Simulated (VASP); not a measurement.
# PbSO4 (Pnma) in VASP: single point with PBEsol

Aim: the single point of PbSO4 with PBEsol.

Program: VASP 6.6.1. These are calculated values, not measurements. Logs are shortened: lines on timing, memory, paths and dates and some standing lists are left out, and cuts for length are marked.

## (1) The cell of the first run

The structure is orthorhombic, space group Pnma (No. 62). The conventional cell has a = 14.123 Å, b = 5.217 Å, c = 4.710 Å, α = 90.00°, β = 90.00°, γ = 90.00°. Pb (site symmetry m) has 9 O at 2.44 to 2.96 Å within 3.2 Å. S (site symmetry m) has 4 O at 1.47 to 1.51 Å within 2.0 Å. Within 2.0 Å of O (site symmetry 1) lie 1 S at 1.51 Å. Within 2.0 Å of O (site symmetry m) lie 1 S at 1.49 Å. O (site symmetry m) has 1 S at 1.47 Å within 2.0 Å.

## (2) Single point, PBEsol

Contents of INCAR:

```
SYSTEM = PbSO4
ALGO = Normal ; EDIFF = 1E-6
ENCUT = 520 ; GGA = PS
ISIF = 2 ; ISMEAR = -1
LASPH = .True. ; LCHARG = .True.
LELF = .True. ; LREAL = Auto
LVHAR = .True. ; LWAVE = .False.
NBANDS = 106 ; NELM = 100
PREC = Accurate ; SIGMA = 0.05
```

Contents of KPOINTS:

```
k-points
0
Gamma
  2 4 4
  0 0 0
```

Contents of POSCAR:

```
PbSO4
1.0
   14.1229125508      0.0000000000      0.0000000000
    0.0000000000      5.2165494384      0.0000000000
    0.0000000000      0.0000000000      4.7101552630
Pb S O
4 4 16
Direct
    0.5991591947      0.2500000000      0.2923566946
    0.0991591947      0.2500000000      0.2076433054
    0.4008408053      0.7500000000      0.7076433054
    0.9008408053      0.7500000000      0.7923566946
    0.8656608872      0.2500000000      0.3360732422
    0.1343391128      0.7500000000      0.6639267578
    0.3656608872      0.2500000000      0.1639267578
    0.6343391128      0.7500000000      0.8360732422
    0.4199043356      0.0166712842      0.2599277816
    0.8651274746      0.2500000000      0.6514235329
    0.0800956644      0.5166712842      0.7599277816
    0.6348725254      0.7500000000      0.1514235329
    0.2699195218      0.2500000000      0.2862562341
    0.3651274746      0.2500000000      0.8485764671
    0.5800956644      0.5166712842      0.7400722184
    0.4199043356      0.4833287158      0.2599277816
    0.2300804782      0.7500000000      0.7862562341
    0.5800956644      0.9833287158      0.7400722184
    0.7699195218      0.2500000000      0.2137437659
    0.9199043356      0.0166712842      0.2400722184
    0.0800956644      0.9833287158      0.7599277816
    0.7300804782      0.7500000000      0.7137437659
    0.1348725254      0.7500000000      0.3485764671
    0.9199043356      0.4833287158      0.2400722184
```

Potentials or basis: VASP PAW PBE potentials, release 64 (Pb_d, S, O).

On the command line:

```sh
> cat potpaw_PBE.64/Pb_d/POTCAR potpaw_PBE.64/S/POTCAR potpaw_PBE.64/O/POTCAR > POTCAR
> mpirun -np 1 vasp_std > vasp.out
```

OUTCAR:

```text
SYSTEM = PbSO4
   EDIFF = 1E-6
   ENCUT = 520
   GGA = PS
   ISIF = 2
   ISMEAR = -1
   LASPH = .True.
   LREAL = Auto
   NELM = 100
   PREC = Accurate

 ion  position               nearest neighbor table
   1  0.599  0.250  0.292-  19 2.44  18 2.54  15 2.54  12 2.74  12 2.74  16 2.81   9 2.81  18 2.96
                            15 2.96   7 3.35   8 3.42   8 3.42
   2  0.099  0.250  0.208-  13 2.44  11 2.54  21 2.54  23 2.74  23 2.74  24 2.81  20 2.81  21 2.96
                            11 2.96   5 3.35   6 3.42   6 3.42
   3  0.401  0.750  0.708-  17 2.44  16 2.54   9 2.54  14 2.74  14 2.74  18 2.81  15 2.81  16 2.96
                             9 2.96   8 3.35   7 3.42   7 3.42
   4  0.901  0.750  0.792-  22 2.44  20 2.54  24 2.54  10 2.74  10 2.74  21 2.81  11 2.81  24 2.96
                            20 2.96   6 3.35   5 3.42   5 3.42
   5  0.866  0.250  0.336-  19 1.47  10 1.49  20 1.51  24 1.51   2 3.35   4 3.42   4 3.42
   6  0.134  0.750  0.664-  17 1.47  23 1.49  21 1.51  11 1.51   4 3.35   2 3.42   2 3.42
   7  0.366  0.250  0.164-  13 1.47  14 1.49   9 1.51  16 1.51   1 3.35   3 3.42   3 3.42
   8  0.634  0.750  0.836-  22 1.47  12 1.49  18 1.51  15 1.51   3 3.35   1 3.42   1 3.42
   9  0.420  0.017  0.260-   7 1.51   3 2.54   1 2.81   3 2.96
  10  0.865  0.250  0.651-   5 1.49   4 2.74   4 2.74
  11  0.080  0.517  0.760-   6 1.51   2 2.54   4 2.81   2 2.96
  12  0.635  0.750  0.151-   8 1.49   1 2.74   1 2.74
  13  0.270  0.250  0.286-   7 1.47   2 2.44
  14  0.365  0.250  0.849-   7 1.49   3 2.74   3 2.74
  15  0.580  0.517  0.740-   8 1.51   1 2.54   3 2.81   1 2.96
  16  0.420  0.483  0.260-   7 1.51   3 2.54   1 2.81   3 2.96
  17  0.230  0.750  0.786-   6 1.47   3 2.44
  18  0.580  0.983  0.740-   8 1.51   1 2.54   3 2.81   1 2.96
  19  0.770  0.250  0.214-   5 1.47   1 2.44
  20  0.920  0.017  0.240-   5 1.51   4 2.54   2 2.81   4 2.96
  21  0.080  0.983  0.760-   6 1.51   2 2.54   4 2.81   2 2.96
  22  0.730  0.750  0.714-   8 1.47   4 2.44
  23  0.135  0.750  0.349-   6 1.49   2 2.74   2 2.74
  24  0.920  0.483  0.240-   5 1.51   4 2.54   2 2.81   4 2.96

  LATTYP: Found a simple orthorhombic cell.
 ALAT       =     4.7101552630
 B/A-ratio  =     1.1075111429
 C/A-ratio  =     2.9983963929

  Lattice vectors:

 A1 = (   0.0000000000,   0.0000000000,  -4.7101552630)
 A2 = (   0.0000000000,   5.2165494384,   0.0000000000)
 A3 = (  14.1229125508,   0.0000000000,   0.0000000000)

Analysis of symmetry for initial positions (statically):
=====================================================================
 Subroutine PRICEL returns:
 Original cell was already a primitive cell.

 Routine SETGRP: Setting up the symmetry group for a
 simple orthorhombic supercell.

 Subroutine GETGRP returns: Found  8 space group operations
 (whereof  2 operations were pure point group operations)
 out of a pool of  8 trial point group operations.

The static configuration has the point symmetry S_2 .
 The point group associated with its full space group is D_2h.

Analysis of symmetry for dynamics (positions and initial velocities):
=====================================================================
 Subroutine PRICEL returns:
 Original cell was already a primitive cell.

 Routine SETGRP: Setting up the symmetry group for a
 simple orthorhombic supercell.

 Subroutine GETGRP returns: Found  8 space group operations
 (whereof  2 operations were pure point group operations)
 out of a pool of  8 trial point group operations.

The dynamic configuration has the point symmetry S_2 .
 The point group associated with its full space group is D_2h.

 Subroutine INISYM returns: Found  8 space group operations
 (whereof  2 operations are pure point group operations),
 and found     1 'primitive' translations

----------------------------------------------------------------------------------------

                                     Primitive cell

  volume of cell :     347.0107

  direct lattice vectors                    reciprocal lattice vectors
    14.122912551  0.000000000  0.000000000     0.070806924  0.000000000  0.000000000
     0.000000000  5.216549438  0.000000000     0.000000000  0.191697599  0.000000000
     0.000000000  0.000000000  4.710155263     0.000000000  0.000000000  0.212307226

  length of vectors
    14.122912551  5.216549438  4.710155263     0.070806924  0.191697599  0.212307226

  position of ions in fractional coordinates (direct lattice)
     0.599159195  0.250000000  0.292356695
     0.099159195  0.250000000  0.207643305
     0.400840805  0.750000000  0.707643305
     0.900840805  0.750000000  0.792356695
     0.865660887  0.250000000  0.336073242
     0.134339113  0.750000000  0.663926758
[... 16 lines left out ...]
     0.134872525  0.750000000  0.348576467
     0.919904336  0.483328716  0.240072218

  ion indices of the primitive-cell ions
   primitive index   ion index
                 1           1
                 2           2
                 3           3
                 4           4
                 5           5
                 6           6
[... 16 lines left out ...]
                23          23
                24          24

----------------------------------------------------------------------------------------

 KPOINTS: k-points

Automatic generation of k-mesh.
 Grid dimensions read from file:
 generate k-points for:    2    4    4

 Generating k-lattice:

  Cartesian coordinates                     Fractional coordinates (reciprocal lattice)
     0.035403462  0.000000000  0.000000000     0.500000000  0.000000000  0.000000000
     0.000000000  0.047924400  0.000000000     0.000000000  0.250000000  0.000000000
     0.000000000  0.000000000  0.053076807     0.000000000  0.000000000  0.250000000

  Length of vectors
     0.035403462  0.047924400  0.053076807

  Shift w.r.t. Gamma in fractional coordinates (k-lattice)
     0.000000000  0.000000000  0.000000000

 Subroutine IBZKPT returns following result:
 ===========================================

 Found     18 irreducible k-points:

 Following reciprocal coordinates:
            Coordinates               Weight
  0.000000  0.000000  0.000000      1.000000
  0.500000  0.000000  0.000000      1.000000
  0.000000  0.250000  0.000000      2.000000
  0.500000  0.250000  0.000000      2.000000
  0.000000  0.500000  0.000000      1.000000
  0.500000  0.500000  0.000000      1.000000
[... 10 lines left out ...]
  0.000000  0.500000  0.500000      1.000000
  0.500000  0.500000  0.500000      1.000000
   k-points           NKPTS =     18   k-points in BZ     NKDIM =     18   number of bands    NBANDS=    106
   number of dos      NEDOS =    301   number of ions     NIONS =     24
   total plane-waves  NPLWV = 155520
   dimension x,y,z NGX =   108 NGY =   40 NGZ =   36
   dimension x,y,z NGXF=   216 NGYF=   80 NGZF=   72
   ions per type =               4   4  16
   NGX,Y,Z   is equivalent  to a cutoff of  12.71, 12.75, 12.71 a.u.
   NGXF,Y,Z  is equivalent  to a cutoff of  25.43, 25.50, 25.41 a.u.
 SYSTEM =  PbSO4
   PREC   = accura    normal or accurate (medium, high low for compatibility)
   ISTART =      0    job   : 0-new  1-cont  2-samecut
   ICHARG =      2    charge: 1-file 2-atom 10-const
   ISPIN  =      1    spin polarized calculation?
   LNONCOLLINEAR =      F non collinear calculations
   LSORBIT =      F    spin-orbit coupling
   LASPH  =      T    aspherical Exc in radial PAW
   ENCUT  =  520.0 eV  38.22 Ry    6.18 a.u.  26.26  9.70  8.76*2*pi/ulx,y,z
   NELM   =    100;   NELMIN=  2; NELMDL= -5     # of ELM steps
   EDIFF  = 0.1E-05   stopping-criterion for ELM
   LREAL  =      T    real-space projection
   EDIFFG = 0.1E-04   stopping-criterion for IOM
   NSW    =      0    number of steps for IOM
   IBRION =     -1    ionic relax: 0-MD 1-quasi-New 2-CG
   NFREE  =      0    steps in history (QN), initial steepest desc. (CG)
   ISIF   =      2    stress and relaxation
   ISYM   =      2    0-nonsym 1-usesym 2-fastsym
   POTIM  = 0.5000    time-step for ionic-motion
   TEBEG  =    0.0;   TEEND  =   0.0 temperature during run
   PSTRESS=    0.0 pullay stress
   NELECT =     176.0000    total number of electrons
   NUPDOWN=      -1.0000    fix difference up-down
   EMIN   =  10.00;   EMAX   =-10.00  energy-range for DOS
   EFERMI =   0.00;   METHOD = LEGACY
   ISMEAR =    -1;   SIGMA  =   0.05  broadening in eV -4-tet -1-fermi 0-gaus
   EFERMI_NEDOS =   21; number of points for ismear=-14 and -15
   IALGO  =     38    algorithm
   IMIX   =      4    mixing-type and parameters
     AMIX     =   0.40;   BMIX     =  1.00
     AMIX_MAG =   1.60;   BMIX_MAG =  1.00
  volume/ion in A,a.u.               =      14.46        97.57
  Fermi-wavevector in a.u.,A,eV,Ry     =   1.305564  2.467158 23.191089  1.704497
  Thomas-Fermi vector in A             =   2.436424
   LORBIT       =      0    0 simple, 1 ext, 2 COOP (PROOUT), +10 PAW based schemes
   GGA     = PS    functional components
   LHFCALC =     F    Hartree Fock is set to
   AEXX    =    0.0000 exact exchange contribution
   IVDW    =     0    specifies the selected vdW correction
   LEPSILON=     F    determine dielectric tensor
   LRPA    =     F    only Hartree local field effects (RPA)
 non-spin polarized calculation
  energy-cutoff  :      520.00
  volume of cell :      347.01
 maximum number of plane-waves:      9388
 NGX is ok and might be reduce to   108
   NGX = 53   NGY = 19   NGZ = 17

 number of electron     175.9999995 magnetization

 Free energy of the ion-electron system (eV)
  ---------------------------------------------------
  ext. energy  EPLUGINS =         0.00000000
  ---------------------------------------------------
  free energy    TOTEN  =      -152.46860210 eV

  energy without entropy =     -152.46860210  energy(sigma->0) =     -152.46860210

 E-fermi :   3.6239     XC(G=0):  -9.8861

 val. band max:        2.4232852695   @ k =   0.0000   0.0000   0.5000
 cond. band min:       6.7720173209   @ k =   0.0000   0.0000   0.5000
 fundamental gap:      4.3487320514
 Fermi energy:         3.6238636100

 k-point     1 :       0.0000    0.0000    0.0000
  band No.  band energies     occupation
      1     -20.5836      2.00000
      2     -20.5471      2.00000
      3     -20.5429      2.00000
      4     -20.5130      2.00000
      5     -16.4137      2.00000
      6     -16.4124      2.00000
[... 92 lines left out ...]
     99       8.7188      0.00000
    100       8.9259      0.00000

 k-point     2 :       0.5000    0.0000    0.0000
  band No.  band energies     occupation
      1     -20.5718      2.00000
      2     -20.5718      2.00000
      3     -20.5216      2.00000
      4     -20.5216      2.00000
      5     -16.4185      2.00000
      6     -16.4185      2.00000
[... 1637 lines left out ...]
     99       8.7343      0.00000
    100       8.7343      0.00000

 k-point    18 :       0.5000    0.5000    0.5000
  band No.  band energies     occupation
      1     -20.4849      2.00000
      2     -20.4849      2.00000
      3     -20.4849      2.00000
      4     -20.4849      2.00000
      5     -16.3971      2.00000
      6     -16.3971      2.00000
[... 92 lines left out ...]
     99       8.5919      0.00000
    100       8.5919      0.00000
 [bands above 100 left out]

------------------------ aborting loop because EDIFF is reached ----------------------------------------

  FORCE on cell =-STRESS in cart. coord.  units (eV):
  Direction    XX          YY          ZZ          XY          YZ          ZX
  --------------------------------------------------------------------------------------
  -------------------------------------------------------------------------------------
  Total       -1.5240013     -1.0377345     -1.3821456      0.0000000     -0.0000000      0.0000000
  in kB       -7.0364417     -4.7913070     -6.3814821      0.0000000     -0.0000000      0.0000000
  external PRESSURE =      -6.0697436 kB  Pullay stress =       0.0000000 kB

 VOLUME and BASIS-vectors are now :
 -----------------------------------------------------------------------------
  energy-cutoff  :      520.00
  volume of cell :      347.01
      direct lattice vectors                 reciprocal lattice vectors
    14.122912551  0.000000000  0.000000000     0.070806924  0.000000000  0.000000000
     0.000000000  5.216549438  0.000000000     0.000000000  0.191697599  0.000000000
     0.000000000  0.000000000  4.710155263     0.000000000  0.000000000  0.212307226

 POSITION                                       TOTAL-FORCE (eV/Angst)
 -----------------------------------------------------------------------------------
      8.46187      1.30414      1.37705         0.012855      0.000000      0.003725
      1.40042      1.30414      0.97803         0.012855      0.000000     -0.003725
      5.66104      3.91241      3.33311        -0.012855      0.000000     -0.003725
     12.72250      3.91241      3.73212        -0.012855      0.000000      0.003725
     12.22565      1.30414      1.58296        -0.077662      0.000000     -0.006335
      1.89726      3.91241      3.12720         0.077662      0.000000      0.006335
[... 16 lines left out ...]
      1.90479      3.91241      1.64185        -0.004590      0.000000      0.101497
     12.99173      2.52131      1.13078        -0.043474     -0.064250      0.020544
 -----------------------------------------------------------------------------------
    total drift:                                0.000000     -0.000000     -0.000000

  FREE ENERGIE OF THE ION-ELECTRON SYSTEM (eV)
  ---------------------------------------------------
  free  energy   TOTEN  =      -152.4686021033 eV

  energy  without entropy=     -152.4686021033  energy(sigma->0) =     -152.46860210
```

Wall time 12 min (1 thread of Intel Xeon Platinum 8559C (Emerald Rapids), shared host); peak memory 0.66 GiB.

What came out:

```yaml
Free_energy: -152.4686 eV
Pressure: -0.6 GPa
Largest_force: 0.154 eV/Å
Band_gap_on_the_k_mesh: 4.35 eV
```

Forces in eV/Å, atoms in the order of the input:
```
Pb   0.013  0.000  0.004
Pb   0.013  0.000 -0.004
Pb  -0.013  0.000 -0.004
Pb  -0.013  0.000  0.004
S   -0.078  0.000 -0.006
S    0.078  0.000  0.006
S   -0.078  0.000  0.006
S    0.078  0.000 -0.006
O   -0.043  0.064 -0.021
O    0.005  0.000 -0.101
O    0.043  0.064 -0.021
O   -0.005  0.000 -0.101
O    0.135  0.000 -0.074
O    0.005  0.000  0.101
O    0.043  0.064  0.021
O   -0.043 -0.064 -0.021
O   -0.135  0.000 -0.074
O    0.043 -0.064  0.021
O    0.135  0.000  0.074
O   -0.043  0.064  0.021
O    0.043 -0.064 -0.021
O   -0.135  0.000  0.074
O   -0.005  0.000  0.101
O   -0.043 -0.064  0.021
```

Stress tensor (GPa, compression positive):
```
-0.70  0.00  0.00
 0.00 -0.48  0.00
 0.00  0.00 -0.64
```

Levels at points of the mesh, in eV from the valence-band top:
| k point | band 84 | band 85 | band 86 | band 87 | band 88 | band 89 | band 90 | band 91 | band 92 | band 93 |
| --- | --- | --- | --- | --- | --- | --- | --- | --- | --- | --- |
| (0.00, 0.00, 0.00) | -0.59 | -0.53 | -0.44 | -0.35 | -0.34 | 4.86 | 4.98 | 5.22 | 5.32 | 5.46 |
| (0.50, 0.00, 0.00) | -0.57 | -0.50 | -0.50 | -0.38 | -0.38 | 4.88 | 4.88 | 5.30 | 5.30 | 5.66 |
| (0.00, 0.50, 0.00) | -0.53 | -0.28 | -0.28 | -0.04 | -0.04 | 4.40 | 4.40 | 4.92 | 4.92 | 5.78 |
| (0.50, 0.50, 0.00) | -0.62 | -0.17 | -0.17 | -0.17 | -0.17 | 4.64 | 4.64 | 4.64 | 4.64 | 5.81 |
| (0.00, 0.00, 0.50) | -0.29 | -0.27 | -0.27 | 0.00 | 0.00 | 4.35 | 4.35 | 4.70 | 4.70 | 5.87 |
| (0.50, 0.00, 0.50) | -0.31 | -0.23 | -0.23 | -0.05 | -0.05 | 4.38 | 4.38 | 4.68 | 4.68 | 5.90 |
| (0.00, 0.50, 0.50) | -0.51 | -0.32 | -0.32 | -0.12 | -0.12 | 5.20 | 5.20 | 5.41 | 5.41 | 5.68 |
| (0.50, 0.50, 0.50) | -0.54 | -0.23 | -0.23 | -0.23 | -0.23 | 5.33 | 5.33 | 5.33 | 5.33 | 5.70 |

Caveat: the PAW data sets were made with another functional, which shifts forces and pressure a little; spin-orbit coupling is left out, which moves the levels of the heavy elements. A k mesh can miss the band edges.
